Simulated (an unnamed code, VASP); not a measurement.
## C (amorphous carbon): VASP beside the unnamed code

One calculation is typed for both programs; each brings its own data sets. How far apart do they land? Of the first pair: The structure shown is the start of the unnamed-code relaxation below; VASP solves that cell, so the two are compared at the walk's first step.

Method: plane waves, with VASP 6.6.1 beside it; PBE, in the unnamed code.

### 1. The structure

The cell holds 159 atoms: 159 C. Cell: a = 12.341 Å, b = 12.341 Å, c = 12.341 Å, α = 90.0°, β = 90.0°, γ = 90.0°. It derives from C (amorphous carbon). As first built, before any earlier steps moved the atoms or strained the cell (in the runner's words): 160 atoms (160 C) placed at random at 1.7 g/cm^3, melted at 6000 K for 10 ps at fixed volume with the LCBOP (Los and Fasolino, Phys. Rev. B 68, 024107 (2003)). Quenched from 4800 K to 100 K at 500 K/ps and fixed volume, held 5 ps. Nearest the centre at fractional (0.091, 0.709, 0.316): C100 at 1.42 Å, C14 at 1.46 Å, C117 at 1.57 Å, C105 at 2.33 Å, C48 at 2.44 Å, C143 at 2.50 Å, C124 at 2.53 Å, C19 at 2.56 Å.

### 2. The unnamed code: relaxation, PBE

The unnamed code runs on its default PAW (the set named soft_2) files.

The two programs are compared at the cell with which this relaxation starts, whose forces are those of its first step.

input.yaml

```yaml
crystal:
  lattice:
    - [12.3406, 0.0, 0.0]
    - [0.0, 12.3406, 0.0]
    - [0.0, 0.0, 12.3406]
  atoms:
    - { symbol: C, position: [0.25612, 0.76552, 0.67207] }
    - { symbol: C, position: [0.73334, 0.8819, 0.03196] }
[... 2 atom lines left out ...]
    - { symbol: C, position: [0.89231, 0.04546, 0.47435] }
[... 8 atom lines left out ...]
    - { symbol: C, position: [0.17513, 0.78881, 0.34055] }
[... 1 atom line left out ...]
    - { symbol: C, position: [0.05006, 0.74357, 0.63912] }
[... 1 atom line left out ...]
    - { symbol: C, position: [0.73544, 0.79704, 0.10476] }
    - { symbol: C, position: [0.88979, 0.72077, 0.26667] }
    - { symbol: C, position: [0.37833, 0.61274, 0.60105] }
[... 5 atom lines left out ...]
    - { symbol: C, position: [0.75311, 0.58463, 0.21083] }
[... 2 atom lines left out ...]
    - { symbol: C, position: [0.09403, 0.83813, 0.94307] }
[... 16 atom lines left out ...]
    - { symbol: C, position: [0.72928, 0.80149, 0.22018] }
[... 1 atom line left out ...]
    - { symbol: C, position: [0.28234, 0.75787, 0.31687] }
[... 1 atom line left out ...]
    - { symbol: C, position: [0.7193, 0.69846, 0.41116] }
[... 1 atom line left out ...]
    - { symbol: C, position: [0.29583, 0.55334, 0.55156] }
[... 1 atom line left out ...]
    - { symbol: C, position: [0.45715, 0.64326, 0.27448] }
[... 7 atom lines left out ...]
    - { symbol: C, position: [0.77125, 0.4722, 0.23973] }
[... 3 atom lines left out ...]
    - { symbol: C, position: [0.79565, 0.45652, 0.36842] }
[... 1 atom line left out ...]
    - { symbol: C, position: [0.98939, 0.56874, 0.54454] }
    - { symbol: C, position: [0.85089, 0.6885, 0.6485] }
[... 2 atom lines left out ...]
    - { symbol: C, position: [0.96926, 0.32438, 0.37429] }
[... 3 atom lines left out ...]
    - { symbol: C, position: [0.02542, 0.4481, 0.24013] }
[... 11 atom lines left out ...]
    - { symbol: C, position: [0.06049, 0.80775, 0.04429] }
[... 5 atom lines left out ...]
    - { symbol: C, position: [0.18662, 0.608, 0.55666] }
    - { symbol: C, position: [0.16654, 0.70676, 0.62682] }
[... 4 atom lines left out ...]
    - { symbol: C, position: [0.08551, 0.60543, 0.36554] }
[... 1 atom line left out ...]
    - { symbol: C, position: [0.03028, 0.85436, 0.67851] }
[... 2 atom lines left out ...]
    - { symbol: C, position: [0.03675, 0.5292, 0.29882] }
[... 2 atom lines left out ...]
    - { symbol: C, position: [0.04237, 0.93457, 0.38971] }
[... 2 atom lines left out ...]
    - { symbol: C, position: [0.91093, 0.48283, 0.52972] }
    - { symbol: C, position: [0.24009, 0.06692, 0.40155] }
[... 4 atom lines left out ...]
    - { symbol: C, position: [0.99408, 0.73937, 0.23913] }
[... 6 atom lines left out ...]
    - { symbol: C, position: [0.02718, 0.78178, 0.13548] }
[... 1 atom line left out ...]
    - { symbol: C, position: [0.224, 0.95912, 0.45619] }
    - { symbol: C, position: [0.79442, 0.78464, 0.59605] }
[... 3 atom lines left out ...]
    - { symbol: C, position: [0.02444, 0.33651, 0.26289] }
[... 3 atom lines left out ...]
    - { symbol: C, position: [0.89494, 0.41982, 0.41922] }
[... 1 atom line left out ...]
    - { symbol: C, position: [0.09516, 0.58232, 0.4868] }
[... 1 atom line left out ...]
    - { symbol: C, position: [0.33979, 0.92629, 0.48102] }
[... 2 atom lines left out ...]
    - { symbol: C, position: [0.47285, 0.59199, 0.38351] }
    - { symbol: C, position: [0.14261, 0.89013, 0.39226] }
[... 2 atom lines left out ...]
    - { symbol: C, position: [0.77598, 0.69604, 0.28395] }
[... 2 atom lines left out ...]
    - { symbol: C, position: [0.73321, 0.79397, 0.49452] }
    - { symbol: C, position: [0.98899, 0.02957, 0.40486] }
    - { symbol: C, position: [0.27043, 0.92759, 0.56563] }
    - { symbol: C, position: [0.96604, 0.66494, 0.61349] }
[... 1 atom line left out ...]
    - { symbol: C, position: [0.36981, 0.71537, 0.28536] }
[... 4 atom lines left out ...]
    - { symbol: C, position: [0.6872, 0.89823, 0.47195] }
kpoints:
  mp_grid: { grid: [1, 1, 1] }
hamiltonian:
  xc: pbe
scf:
  occupations: { method: gaussian, width: 0.05 }
output:
  forces: true
  eigenvalues: true
relax:
  f_tol: 0.05
  max_steps: 90
```

Command:

```console
> dft run input.yaml --threads 4 --pin off --max-ram 8192MiB --backend cpu --events-out ev --progress --plain --runs-dir out
```

Numbers of over 12 decimals in the logs are rounded to 6 here.

What it wrote:

```text
Engine: dft, x86_64-unknown-linux-gnu
Pseudopotentials: kind: paw
Pseudopotential: C, paw, valence charge 4, recommended cutoff 420 eV (normal), C.paw
Functional definition: PBE
  parameter kappa = 0.804
  parameter beta = 0.066725
  exchange = pbe_x(kappa = kappa, mu = beta*pi^2/3)
  correlation = pbe_c(beta = beta)
Crystal: 159 atoms, lattice volume = 1879.355 Å³
Basis set: ecut = 420 eV, 36785 PW (Γ), exchange–correlation on 180×180×180 points (8 copies of the dense FFT grid, shifted against one another)
Bands: 477, of which v1, the nominal top of the filled ones, is band 318 counted from 1 (317 counted from 0)
Symmetry: 1 space group operations
Space group: P1 (ITA 1), of the structure as read, at distance tolerance 1.2e-4 Å
k-points: 1
Non-local potential: C, projectors of the file, l = 0: 2, l = 1: 2, l = 2: 1
PAW form: soft (Blöchl's): semilocal exchange-correlation on the pseudo side does not see the compensation charge
PAW one-centre angular grid: C, 110 points (default); XC on 64 Gauss nodes
Initial density: superposition of atomic densities (neutral atoms: chi_scale 0, normalization atom), corrected by the library's trained network
Initial wavefunctions: pseudopotential atomic-orbital guess
Functional: x = pbe(κ = 0.804, μ = 0.219515), c = pbe(β = 0.066725)
SCF iter   1: F=—  HF=-39763.200374 eV  |F-HF|=—  |Δ(HF+E_count)|=         —  Δρ=1.27e-2  dr2=7.11e0  ethr=1.77e-3  ⟨swp⟩=6.0  Hψ=2109  notcnv=0  defer=109
preconditioner: auto → LDOS  [insulator: Δε(μ)=0.082 eV  Ē_g=13.561 eV  σ=0.050 eV  W_gap=0.75  n_scr=388 (ndim 8)  ℏωp=21.6 eV  f_vac=0.201  D(μ)=22.99/eV (n_scr^D=92)  ε∞_Penn≈3.5  β→1.0]
SCF iter   2: F=—  HF=-39762.960668 eV  |F-HF|=—  |Δ(HF+E_count)|=   2.40e-1  Δρ=9.93e-3  dr2=4.11e0  ethr=1.12e-3  ⟨swp⟩=2.0  Hψ=730  notcnv=0  defer=150
SCF iter   3: F=—  HF=-39762.394053 eV  |F-HF|=—  |Δ(HF+E_count)|=   5.67e-1  Δρ=4.14e-3  dr2=6.41e-1  ethr=6.46e-4  ⟨swp⟩=2.0  Hψ=611  notcnv=0  defer=150
SCF iter   4: F=—  HF=-39762.314243 eV  |F-HF|=—  |Δ(HF+E_count)|=   7.98e-2  Δρ=1.79e-3  dr2=1.15e-1  ethr=1.01e-4  ⟨swp⟩=2.0  Hψ=733  notcnv=0  defer=150
SCF iter   5: F=—  HF=-39762.306973 eV  |F-HF|=—  |Δ(HF+E_count)|=   7.27e-3  Δρ=1.18e-3  dr2=4.74e-2  ethr=1.81e-5  ⟨swp⟩=2.0  Hψ=536  notcnv=0  defer=150
SCF iter   6: F=—  HF=-39762.308267 eV  |F-HF|=—  |Δ(HF+E_count)|=   1.29e-3  Δρ=7.72e-4  dr2=1.86e-2  ethr=7.45e-6  ⟨swp⟩=2.0  Hψ=405  notcnv=0  defer=150
SCF iter   7: F=—  HF=-39762.307034 eV  |F-HF|=—  |Δ(HF+E_count)|=   1.23e-3  Δρ=4.70e-4  dr2=6.91e-3  ethr=2.92e-6  ⟨swp⟩=2.0  Hψ=601  notcnv=0  defer=150
SCF iter   8: F=—  HF=-39762.306581 eV  |F-HF|=—  |Δ(HF+E_count)|=   4.53e-4  Δρ=2.41e-4  dr2=1.82e-3  ethr=1.09e-6  ⟨swp⟩=2.0  Hψ=478  notcnv=0  defer=150
SCF iter   9: F=—  HF=-39762.306484 eV  |F-HF|=—  |Δ(HF+E_count)|=   9.71e-5  Δρ=1.30e-4  dr2=5.36e-4  ethr=2.87e-7  ⟨swp⟩=2.0  Hψ=406  notcnv=0  defer=150
SCF iter  10: F=—  HF=-39762.306452 eV  |F-HF|=—  |Δ(HF+E_count)|=   3.16e-5  Δρ=6.75e-5  dr2=1.46e-4  ethr=8.42e-8  ⟨swp⟩=2.0  Hψ=556  notcnv=0  defer=150
SCF iter  11: F=-39762.306416 eV  HF=-39762.306440 eV  |F-HF|=2.45e-5  |Δ(HF+E_count)|=   1.20e-5  Δρ=3.26e-5  dr2=3.26e-5  ethr=9.83e-9  ⟨swp⟩=20.0  Hψ=3343  notcnv=0
SCF 1 converged in 11 iterations: F = -39762.306416 eV  dr2 = 3.26e-5
  greatest PAW one-centre occupation: 0.705 electrons in one spin orbital (limit 2), on the C atom at site 104 (counted from 0), in its partial waves of l = 0
relax step   1: F+E_penalty+E_count = -39762.30641584 eV  Δ(F+E_penalty+E_count) = +0.000e0 eV  max|allowed force component| = 5.353e0 eV/Å  Δτ_max = 0.0000 Å  (11 SCF iters, dr2 threshold 6.25e-5 eV, accepted)
Initial density: handed on by an earlier stage of this run
Initial wavefunctions: those handed on with the density
iter 1 solved again at ethr=2.29e-4 eV; its pass at ethr=3.10e-3 eV (dr2=1.45e0 eV) is discarded
SCF iter   1: F=—  HF=-39764.094336 eV  |F-HF|=—  |Δ(HF+E_count)|=         —  Δρ=9.19e-3  dr2=1.59e0  ethr=2.29e-4  ⟨swp⟩=1.0  Hψ=1472  notcnv=0  defer=150
preconditioner: auto → LDOS  [insulator: Δε(μ)=0.048 eV  Ē_g=13.523 eV  σ=0.050 eV  W_gap=0.50  n_scr=388 (ndim 8)  ℏωp=21.6 eV  f_vac=0.199  D(μ)=36.72/eV (n_scr^D=202)  ε∞_Penn≈3.6  β→1.0]
SCF iter   2: F=—  HF=-39763.886597 eV  |F-HF|=—  |Δ(HF+E_count)|=   2.08e-1  Δρ=4.25e-3  dr2=4.57e-1  ethr=2.29e-4  ⟨swp⟩=3.0  Hψ=619  notcnv=0  defer=150
SCF iter   3: F=—  HF=-39763.795896 eV  |F-HF|=—  |Δ(HF+E_count)|=   9.07e-2  Δρ=1.47e-3  dr2=6.73e-2  ethr=7.19e-5  ⟨swp⟩=2.0  Hψ=611  notcnv=0  defer=150
SCF iter   4: F=—  HF=-39763.794285 eV  |F-HF|=—  |Δ(HF+E_count)|=   1.61e-3  Δρ=8.82e-4  dr2=2.80e-2  ethr=1.06e-5  ⟨swp⟩=2.0  Hψ=746  notcnv=0  defer=150
SCF iter   5: F=—  HF=-39763.791717 eV  |F-HF|=—  |Δ(HF+E_count)|=   2.57e-3  Δρ=4.90e-4  dr2=8.13e-3  ethr=4.40e-6  ⟨swp⟩=2.0  Hψ=605  notcnv=0  defer=150
[...]
- { symbol: C, position: [0.329038, 0.995283, 0.740715] }
    - { symbol: C, position: [0.460583, 0.647418, 0.272238] }
    - { symbol: C, position: [0.980471, 0.240412, 0.427433] }
    - { symbol: C, position: [0.788399, 0.044114, 0.432751] }
    - { symbol: C, position: [0.196602, 0.277911, 0.590281] }
    - { symbol: C, position: [0.288180, 0.274961, 0.142482] }
    - { symbol: C, position: [0.764590, 0.390308, 0.145386] }
    - { symbol: C, position: [0.353534, 0.093671, 0.378155] }
    - { symbol: C, position: [0.355965, 0.717213, 0.951391] }
    - { symbol: C, position: [0.762220, 0.474916, 0.239489] }
    - { symbol: C, position: [0.375138, 0.180419, 0.304010] }
    - { symbol: C, position: [0.491743, 0.547738, 0.070319] }
    - { symbol: C, position: [0.992116, 0.073294, 0.765966] }
    - { symbol: C, position: [0.786204, 0.461900, 0.368446] }
    - { symbol: C, position: [0.719298, 0.726643, 0.921920] }
    - { symbol: C, position: [0.988512, 0.558060, 0.564422] }
    - { symbol: C, position: [0.846438, 0.687715, 0.645276] }
    - { symbol: C, position: [0.518634, 0.958647, 0.383952] }
    - { symbol: C, position: [0.657533, 0.249081, 0.240818] }
    - { symbol: C, position: [0.950689, 0.331611, 0.372162] }
    - { symbol: C, position: [0.603194, 0.226224, 0.834882] }
    - { symbol: C, position: [0.725134, 0.014270, 0.228077] }
    - { symbol: C, position: [0.551117, 0.370381, 0.657923] }
    - { symbol: C, position: [0.097665, 0.398429, 0.259333] }
[...]
- { symbol: C, position: [0.963190, 0.660332, 0.616988] }
    - { symbol: C, position: [0.158430, 0.148544, 0.369887] }
    - { symbol: C, position: [0.386291, 0.726723, 0.267326] }
    - { symbol: C, position: [0.341347, 0.205923, 0.771133] }
    - { symbol: C, position: [0.300354, 0.328667, 0.607501] }
    - { symbol: C, position: [0.112116, 0.285900, 0.212771] }
    - { symbol: C, position: [0.368225, 0.291775, 0.691382] }
    - { symbol: C, position: [0.684668, 0.902227, 0.470592] }
```

It took 3.3 min on 4 threads of AMD EPYC 9R45 (Zen 5), shared host; peak memory 2.7 GiB.

### 3. VASP: single point, PBE, start cell, pair 1

The same cell, functional, mesh and smearing now go to VASP, with its own data sets.

Lines of VASP's logs that name or quote its potential files are left out.

INCAR

```
SYSTEM = C
PREC = Accurate
ENCUT = 520
EDIFF = 1E-06
NELM = 120
ISMEAR = 0
SIGMA = 0.05
LREAL = Auto
ALGO = Normal
GGA = PE
NBANDS = 429
LORBIT = 11
LWAVE = .FALSE.
LCHARG = .FALSE.
ISIF = 2
LASPH = .TRUE.
GGA_COMPAT = .FALSE.
EFERMI = MIDGAP
```

POSCAR

```
C
1.0
   12.3406000000      0.0000000000      0.0000000000
    0.0000000000     12.3406000000      0.0000000000
    0.0000000000      0.0000000000     12.3406000000
C
159
Direct
    0.2561220686      0.7655219357      0.6720661880
    0.7333435976      0.8819020145      0.0319595482
[... 2 atom lines left out ...]
    0.8923066950      0.0454597021      0.4743529488
[... 8 atom lines left out ...]
    0.1751292482      0.7888109168      0.3405507026
[... 1 atom line left out ...]
    0.0500623957      0.7435700047      0.6391180332
[... 1 atom line left out ...]
    0.7354423610      0.7970439039      0.1047598982
    0.8897865582      0.7207672236      0.2666726091
    0.3783284443      0.6127416819      0.6010485714
[... 5 atom lines left out ...]
    0.7531076285      0.5846312173      0.2108325365
[... 2 atom lines left out ...]
    0.0940310844      0.8381278058      0.9430659773
[... 16 atom lines left out ...]
    0.7292838274      0.8014926341      0.2201837836
[... 1 atom line left out ...]
    0.2823363532      0.7578723887      0.3168727615
[... 1 atom line left out ...]
    0.7193005202      0.6984587459      0.4111631525
[... 1 atom line left out ...]
    0.2958284038      0.5533361425      0.5515615124
[... 1 atom line left out ...]
    0.4571495713      0.6432588367      0.2744761195
[... 7 atom lines left out ...]
    0.7712509927      0.4721974620      0.2397290245
[... 3 atom lines left out ...]
    0.7956501305      0.4565175113      0.3684180672
[... 1 atom line left out ...]
    0.9893927362      0.5687405799      0.5445440254
    0.8508905564      0.6884997488      0.6485016936
[... 2 atom lines left out ...]
    0.9692559519      0.3243764485      0.3742929841
[... 3 atom lines left out ...]
    0.0254201579      0.4480981476      0.2401260879
[... 11 atom lines left out ...]
    0.0604913862      0.8077484077      0.0442928221
[... 5 atom lines left out ...]
    0.1866197754      0.6080012317      0.5566585093
    0.1665397144      0.7067565596      0.6268171726
[... 4 atom lines left out ...]
    0.0855063773      0.6054324749      0.3655413837
[... 1 atom line left out ...]
    0.0302821581      0.8543587832      0.6785083383
[... 2 atom lines left out ...]
    0.0367486184      0.5291963114      0.2988185339
[... 2 atom lines left out ...]
    0.0423723320      0.9345736836      0.3897136282
[... 2 atom lines left out ...]
    0.9109281558      0.4828290359      0.5297230281
    0.2400936745      0.0669173298      0.4015525987
[... 4 atom lines left out ...]
    0.9940764631      0.7393724778      0.2391293778
[... 6 atom lines left out ...]
    0.0271785813      0.7817772231      0.1354796363
[... 1 atom line left out ...]
    0.2240004538      0.9591186814      0.4561933780
    0.7944184237      0.7846376999      0.5960488145
[... 3 atom lines left out ...]
    0.0244396545      0.3365071390      0.2628883523
[... 3 atom lines left out ...]
    0.8949402784      0.4198175129      0.4192178662
[... 1 atom line left out ...]
    0.0951574478      0.5823217672      0.4867996694
[... 1 atom line left out ...]
    0.3397889892      0.9262920766      0.4810219924
[... 2 atom lines left out ...]
    0.4728538321      0.5919890443      0.3835064746
    0.1426105700      0.8901268982      0.3922580750
[... 2 atom lines left out ...]
    0.7759833395      0.6960439525      0.2839489166
[... 2 atom lines left out ...]
    0.7332139442      0.7939727404      0.4945221464
    0.9889875695      0.0295690647      0.4048587589
    0.2704325560      0.9275886100      0.5656288997
    0.9660389284      0.6649433577      0.6134871886
[... 1 atom line left out ...]
    0.3698118406      0.7153704034      0.2853588967
[... 4 atom lines left out ...]
    0.6872032154      0.8982302319      0.4719462587
```

KPOINTS

```
Automatic mesh
0
Gamma
1 1 1
0 0 0
```

PAW data sets: C (PBE family, release 64).

Command:

```console
> export OMP_NUM_THREADS=4
> mpirun -np 1 vasp_gam
```

What it wrote:

```text
[banner, memory and clock lines left out]
running    1 mpi-ranks, on    1 nodes
[...]
Offloading initialized ...    1 GPUs detected
[...]
LDA part: xc-table for (Slater+PW92), standard interpolation
 POSCAR, INCAR and KPOINTS ok, starting setup
[...]
entering main loop
       N       E                     dE             d eps       ncg     rms          rms(c)
DAV:   1     0.466329487232E+04    0.46633E+04   -0.35345E+05   866   0.142E+03
DAV:   2    -0.908080435760E+03   -0.55714E+04   -0.52831E+04  1076   0.327E+02
DAV:   3    -0.139349340997E+04   -0.48541E+03   -0.47180E+03  1036   0.968E+01
DAV:   4    -0.141020003411E+04   -0.16707E+02   -0.16542E+02  1084   0.192E+01
[...]
DAV:  21    -0.132971870006E+04    0.21842E-04   -0.16121E-05   980   0.677E-03    0.638E-03
DAV:  22    -0.132971869518E+04    0.48810E-05   -0.47939E-06   724   0.375E-03    0.370E-03
DAV:  23    -0.132971869443E+04    0.75474E-06   -0.23041E-06   692   0.252E-03
   1 F= -.13297187E+04 E0= -.13296950E+04  d E =-.474584E-01
```

Hardware: 1 × NVIDIA H100 80GB HBM3 (shared with other runs) with 1 MPI rank × 4 threads of AMD EPYC 7R13 (Zen 3), shared host.

Parts of OUTCAR (step 3):

```text
  FREE ENERGIE OF THE ION-ELECTRON SYSTEM (eV)
  ---------------------------------------------------
  free  energy   TOTEN  =     -1329.7186944255 eV

  energy  without entropy=    -1329.6712359862  energy(sigma->0) =    -1329.69496521
```

The run ends at a pressure of -8.75 GPa, with forces up to 5.8 eV/Å.

### 4. Differences

Known differences besides the potentials themselves: the cutoff is 420 eV in the unnamed code and 520 eV in VASP (PREC = Accurate, projectors in real space). Total energies have different zeros and are not compared.

Forces on 10 of the 159 atoms, those with the largest forces and the largest differences (eV/Å; atoms numbered as in POSCAR):

```csv
atom,"unnamed code x, y, z","VASP x, y, z"
C14,"3.528, 0.535, -0.151","3.524, 0.516, -0.154"
C17,"-0.022, 0.022, -0.002","-0.016, 0.010, -0.107"
C19,"4.351, 0.848, -0.710","4.352, 0.851, -0.704"
C48,"-3.366, 1.246, 0.434","-3.385, 1.252, 0.435"
C83,"0.093, 0.011, -0.013","0.032, 0.052, 0.063"
C100,"-0.145, -2.831, 2.393","-0.144, -2.814, 2.386"
C105,"1.842, 3.342, 2.006","1.845, 3.379, 2.010"
C109,"-0.050, 0.021, 0.006","0.043, 0.050, 0.041"
C117,"-5.353, 0.952, -1.952","-5.327, 0.955, -1.947"
C137,"-0.770, 0.301, -2.425","-0.773, 0.301, -2.435"
```

The forces differ by 19 meV/Å r.m.s., which is 3.5 % of the r.m.s. force of 0.547 eV/Å (both taken over all components).

### 5. The unnamed code: relaxation, PBE

This run makes the geometry at which the two programs are then compared.

The structure compared here is the end of the unnamed-code relaxation.

This is the run of step 2 again, met here at its other cell.

(Continued in part 2 of 2.)

[Lines on the potential files, build, host, timing and source positions are cut from VASP's logs without a mark.]

[Logs are printed without paths, hosts, clocks, repeated set-up lines and the standing remarks that a program may print on its own settings, such as how far it seeks lower states.]

[Hosts, paths, dates, database ids (printed as entryN), source tags and the programs' standing remarks are cut or masked in the printed files.]

[VASP runs that did not converge can be left out without a line of their own.]
